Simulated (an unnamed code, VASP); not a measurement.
# SiO2 in two plane-wave programs, part 2 of 2

Aim: how closely do two programs agree when they are given the same cell, functional and k mesh? The cell is taken from a series of runs on this material, whose earlier steps may have relaxed, scaled, displaced or heated it; both programs get it as it stands.

VASP 6.6.1 and the unnamed code.

So far: The structure; the unnamed code: relaxation of cell and atoms, PBE with D4.

**3. VASP: relaxation of cell and atoms, PBE with D4**

Level of this step: PBE with D4; plane waves and PAW (Si, O) (VASP).

The same cell, functional, mesh and smearing now go to VASP, with its own data sets.

Lines of VASP's logs that name or quote its potential files are left out.

File INCAR:

```
SYSTEM = SiO2
PREC = Accurate
ENCUT = 600
EDIFF = 1E-07
NELM = 120
ISMEAR = -1
SIGMA = 0.05
LREAL = .FALSE.
ALGO = Normal
GGA = PE
IVDW = 13
NBANDS = 33
LORBIT = 11
LWAVE = .FALSE.
LCHARG = .FALSE.
ISIF = 3
IBRION = 2
NSW = 80
EDIFFG = -0.005
LASPH = .TRUE.
GGA_COMPAT = .FALSE.
NELMIN = 4
EFERMI = MIDGAP
KPAR = 2
```

File POSCAR:

```
SiO2
1.0
    4.9163600000      0.0000000000      0.0000000000
   -2.4581800000      4.2576930000      0.0000000000
    0.0000000000      0.0000000000      5.4084000000
Si O
3 6
Direct
    0.4697298557      0.9999998869      0.6666666667
    0.9999998492      0.4697298934      0.3333333333
    0.5302698427      0.5302698804      0.0000000000
    0.4135399146      0.2675799275      0.7855800237
    0.7324198086      0.1459599118      0.4522466903
    0.8540398243      0.5864598214      0.1189133570
    0.2675798898      0.4135399523      0.2144199763
    0.1459598740      0.7324198463      0.5477533097
    0.5864597838      0.8540398620      0.8810866430
```

File KPOINTS:

```
Automatic mesh
0
Gamma
6 6 5
0 0 0
```

PAW data sets: Si and O (PBE family, release 64).

The run is started by

```sh
mpirun -np 2 vasp_std
```

Numbers of over 12 decimals in the logs are rounded to 6 here.

Log:

```text
[banner, memory and clock lines left out]
running    2 mpi-ranks, on    1 nodes
 distrk:  each k-point on    1 cores,    2 groups
 distr:  one band on    1 cores,    1 groups

 POSCAR found type information on POSCAR SiO
 POSCAR found :  2 types and       9 ions
 LDA part: xc-table for (Slater+PW92), standard interpolation
 POSCAR, INCAR and KPOINTS ok, starting setup
 FFT: planning ... GRIDC
 FFT: planning ... GRID_SOFT
 FFT: planning ... GRID
 WAVECAR not read
 entering main loop
       N       E                     dE             d eps       ncg     rms          rms(c)
DAV:   1     0.306806935519E+03    0.30681E+03   -0.27422E+04  1782   0.151E+03
DAV:   2    -0.603375650338E+02   -0.36714E+03   -0.35351E+03  2325   0.326E+02
DAV:   3    -0.803764665050E+02   -0.20039E+02   -0.19946E+02  2259   0.803E+01
DAV:   4    -0.805999307165E+02   -0.22346E+00   -0.22324E+00  2220   0.948E+00
DAV:   5    -0.806032085281E+02   -0.32778E-02   -0.32765E-02  2220   0.113E+00    0.257E+01
DAV:   6    -0.710354988541E+02    0.95677E+01   -0.36059E+01  2093   0.324E+01    0.122E+01
DAV:   7    -0.710446037533E+02   -0.91049E-02   -0.10204E+00  2196   0.503E+00    0.445E+00
DAV:   8    -0.710445783456E+02    0.25408E-04   -0.51465E-02  2172   0.172E+00    0.167E+00
DAV:   9    -0.710566390845E+02   -0.12061E-01   -0.26228E-02  2156   0.116E+00    0.333E-01
DAV:  10    -0.710582584427E+02   -0.16194E-02   -0.31801E-03  2132   0.311E-01    0.951E-02
DAV:  11    -0.710582287001E+02    0.29743E-04   -0.76649E-04  2252   0.165E-01    0.158E-02
DAV:  12    -0.710582378774E+02   -0.91773E-05   -0.23056E-05  2188   0.288E-02    0.125E-02
DAV:  13    -0.710582403670E+02   -0.24896E-05   -0.85547E-06  2212   0.165E-02    0.411E-03
DAV:  14    -0.710582409225E+02   -0.55546E-06   -0.62110E-07  2204   0.442E-03    0.103E-03
DAV:  15    -0.710582409443E+02   -0.21778E-07   -0.29777E-08  1564   0.102E-03
   1 F= -.72604685E+02 E0= -.72604685E+02  d E =-.726047E+02
[... from here on, the cycles between the ionic steps are left out ...]
   2 F= -.72569608E+02 E0= -.72569608E+02  d E =0.350766E-01
   3 F= -.72648534E+02 E0= -.72648534E+02  d E =-.438491E-01
  16 F= -.72654503E+02 E0= -.72654503E+02  d E =-.315141E-02
  17 F= -.72654971E+02 E0= -.72654971E+02  d E =-.361922E-02
  18 F= -.72655006E+02 E0= -.72655006E+02  d E =-.353047E-04
  19 F= -.72655158E+02 E0= -.72655158E+02  d E =-.187731E-03
  20 F= -.72655382E+02 E0= -.72655382E+02  d E =-.223917E-03
  21 F= -.72655383E+02 E0= -.72655383E+02  d E =-.224126E-03
  22 F= -.72655527E+02 E0= -.72655527E+02  d E =-.144263E-03
  23 F= -.72655536E+02 E0= -.72655536E+02  d E =-.153298E-03
  24 F= -.72655532E+02 E0= -.72655532E+02  d E =-.149593E-03
  25 F= -.72655544E+02 E0= -.72655544E+02  d E =-.117400E-04
  26 F= -.72655544E+02 E0= -.72655544E+02  d E =-.120036E-04
 curvature:  -0.19 expect dE=-0.356E-05 dE for cont linesearch -0.693E-07
 trial: gam= 0.95392 g(F)=  0.130E-04 g(S)=  0.543E-05 ort = 0.246E-05 (trialstep = 0.315E+00)
 search vector abs. value=  0.384E-04
 bond charge predicted
       N       E                     dE             d eps       ncg     rms          rms(c)
DAV:   1    -0.711029404201E+02    0.38338E-04   -0.37829E-04  1784   0.126E-01    0.877E-03
DAV:   2    -0.711029399375E+02    0.48264E-06   -0.61494E-06  2265   0.153E-02    0.448E-03
DAV:   3    -0.711029396805E+02    0.25700E-06   -0.37755E-07  2018   0.419E-03    0.162E-03
DAV:   4    -0.711029396650E+02    0.15481E-07   -0.87919E-08  1326   0.211E-03
  27 F= -.72655550E+02 E0= -.72655550E+02  d E =-.553367E-05
 trial-energy change:   -0.000006  1 .order   -0.000005   -0.000007   -0.000004
 step:   0.7925(harm=  0.7925)  dis= 0.00038  next Energy=   -72.655552 (dE=-0.824E-05)
 reached required accuracy - stopping structural energy minimisation
```

Parts of OUTCAR (step 3):

```text
ion  position               nearest neighbor table
   1  0.470  1.000  0.667-   4 1.61   8 1.61   9 1.61   5 1.61   3 3.06   2 3.06   3 3.06   2 3.06

  LATTYP: Found a hexagonal cell.
 ALAT       =     4.9163600000
 C/A-ratio  =     1.1000821746

 Subroutine GETGRP returns: Found  6 space group operations
 (whereof  2 operations were pure point group operations)

The static configuration has the point symmetry C_2 .
 The point group associated with its full space group is D_3 .

 Found     27 irreducible k-points:

   k-points           NKPTS =     27   k-points in BZ     NKDIM =     27   number of bands    NBANDS=     33

   dimension x,y,z NGX =    40 NGY =   40 NGZ =   48
   dimension x,y,z NGXF=    80 NGYF=   80 NGZF=   96

   ENCUT  =  600.0 eV  44.10 Ry    6.64 a.u.   9.82  9.82 10.80*2*pi/ulx,y,z

   NELECT =      48.0000    total number of electrons

 k-points in reciprocal lattice and weights: Automatic mesh
   0.00000000  0.00000000  0.00000000       0.006
   0.16666667 -0.00000000  0.00000000       0.033
   0.33333333  0.00000000  0.00000000       0.033
   0.50000000 -0.00000000  0.00000000       0.017
   0.16666667  0.16666667  0.00000000       0.033
   0.33333333  0.16666667  0.00000000       0.067
   0.33333333  0.33333333  0.00000000       0.011
   0.00000000  0.00000000  0.20000000       0.011
   0.16666667 -0.00000000  0.20000000       0.033
[...]
-0.16666667  0.50000000  0.40000000       0.067
   0.33333333  0.33333333  0.40000000       0.022

 average (electrostatic) potential at core
       1 -86.5004       2 -86.5004       3 -86.5004       4 -72.3449       5 -72.3448
       6 -72.3448       7 -72.3449       8 -72.3449       9 -72.3448

 E-fermi :   4.0424

 k-point     1 :       0.0000    0.0000    0.0000
  band No.  band energies     occupation
    ...
     20       0.1002      2.00000
     21       0.1002      2.00000
     22       0.2959      2.00000
     23       0.8449      2.00000
     24       0.8449      2.00000
     25       6.9677      0.00000
     26      10.3087      0.00000
     27      10.3087      0.00000
     28      10.9114      0.00000
     29      10.9114      0.00000
    ...

 k-point     2 :       0.1667   -0.0000    0.0000
  band No.  band energies     occupation
    ...
     20       0.0479      2.00000
     21       0.1210      2.00000
     22       0.2569      2.00000
     23       0.8792      2.00000
     24       0.9168      2.00000
     25       7.4019      0.00000
     26      10.3122      0.00000
     27      10.3664      0.00000
     28      10.8442      0.00000
     29      11.0167      0.00000
    ...

 k-point     3 :       0.3333    0.0000    0.0000
  band No.  band energies     occupation
    ...
     20       0.0373      2.00000
     21       0.1286      2.00000
     22       0.3336      2.00000
     23       0.8825      2.00000
     24       1.0260      2.00000
     25       8.4142      0.00000
     26      10.3318      0.00000
     27      10.3782      0.00000
     28      10.8991      0.00000
     29      11.3495      0.00000
    ...

  DFT-D4 for vdW energy calculation

  Edisp (eV):   -1.55261

  Total       0.01468     0.01468    -0.00789     0.00000    -0.00000     0.00000
  in kB       0.20824     0.20824    -0.11190     0.00000    -0.00000     0.00000
  external pressure =        0.10 kB  Pullay stress =        0.00 kB

  energy-cutoff  :      600.00
  volume of cell :      112.96
      direct lattice vectors                 reciprocal lattice vectors
     4.906212410 -0.000000000 -0.000000000     0.203823218  0.117677380 -0.000000000
    -2.453106205  4.248904927  0.000000000     0.000000000  0.235354760 -0.000000000
     0.000000000  0.000000000  5.418865549     0.000000000 -0.000000000  0.184540471

 POSITION                                       TOTAL-FORCE (eV/Angst)
 -----------------------------------------------------------------------------------
     -0.17238      4.24890      3.61258         0.003767     -0.000000     -0.000000
      3.76585      1.97517      1.80629        -0.001883      0.003262     -0.000000
      1.31274      2.27374      0.00000        -0.001883     -0.003262     -0.000000
      1.33600      1.17073      4.22130        -0.001480     -0.001230      0.000222
      3.22433      0.57165      2.41502         0.001805     -0.000666      0.000222
      2.79898      2.50653      0.60873        -0.000325      0.001896      0.000222
      0.34588      1.74238      1.19756        -0.000325     -0.001896     -0.000222
     -1.11710      3.07818      3.00385        -0.001480      0.001230     -0.000222
      0.77122      3.67726      4.81014         0.001805      0.000666     -0.000222
 -----------------------------------------------------------------------------------
    total drift:                                0.003461      0.003577      0.000000

  FREE ENERGIE OF THE ION-ELECTRON SYSTEM (eV)
  ---------------------------------------------------
  free  energy   TOTEN  =       -72.6555497413 eV

  energy  without entropy=      -72.6555497413  energy(sigma->0) =      -72.65554974

 reached required accuracy - stopping structural energy minimisation

 total charge
# of ion       s       p       d       tot
------------------------------------------
    1        0.643   0.986   0.000   1.629
    2        0.643   0.986   0.000   1.629
    3        0.643   0.986   0.000   1.629
    4        1.547   3.689   0.000   5.236
    5        1.547   3.689   0.000   5.236
    6        1.547   3.689   0.000   5.236
    7        1.547   3.689   0.000   5.236
    8        1.547   3.689   0.000   5.236
    9        1.547   3.689   0.000   5.236
--------------------------------------------------
tot         11.208  25.092   0.000  36.300

[... 3 further parts left out ...]
```

CONTCAR:

```
SiO2
   1.00000000000000
     4.9062124098246382   -0.0000000000000000   -0.0000000000000000
    -2.4531062049123191    4.2489049268480557    0.0000000000000000
     0.0000000000000000    0.0000000000000000    5.4188655490332387
  Si              O
     3     6
Direct
     0.4648649703538056    0.9999998868999995    0.6666666667000030
     0.9999998491986996    0.4648650080511990    0.3333333332999970
     0.5351347280475003    0.5351347657488001    0.0000000000000000
     0.4100764402671296    0.2755362599788043    0.7790014751182543
     0.7244634761188242    0.1345401049779533    0.4456681417182553
     0.8654596311140496    0.5899232957432412    0.1123348084182512
     0.2755362222708012    0.4100764779567562    0.2209985248817458
     0.1345400671883249    0.7244635138211949    0.5543318582817445
     0.5899232581408718    0.8654596688220456    0.8876651915817486
```

The gap is read on the k-mesh alone, so it is an upper bound where the band edges lie off the mesh.

**4. Differences**

Known differences besides the potentials themselves: the cutoff is 420 eV in the unnamed code and 600 eV in VASP; the unnamed code adds a Pulay correction to the stress that steers its cell, VASP none. Total energies have different zeros and are not compared.

Both answers:

```tsv
quantity	unnamed code	VASP	difference
volume (Å³)	113.42	112.96	+0.41 %
edge a after relaxation, in the typed setting (Å)	4.915	4.906	+0.18 %
edge c after relaxation, in the typed setting (Å)	5.422	5.419	+0.06 %
```

**5. Summary of results**

```json
{"difference in volume (relaxation of cell and atoms, PBE with D4)": "0.41 %"}
```

The difference in volume is 0.41 % (relaxation of cell and atoms, PBE with D4), within the 1.2 % picked in this series as the mark of a large difference, as far as the stopping tolerances let one tell. How closely two codes agree says nothing of how well the functional describes the real material.

[Lines on the potential files, build, host, timing and source positions are cut from VASP's logs without a mark.]

[Logs are printed without paths, hosts, clocks, repeated set-up lines and the standing remarks that a program may print on its own settings, such as how far it seeks lower states.]

[Hosts, paths, dates, database ids (printed as entryN), source tags and the programs' standing remarks are cut or masked in the printed files.]

[VASP runs that did not converge can be left out without a line of their own.]
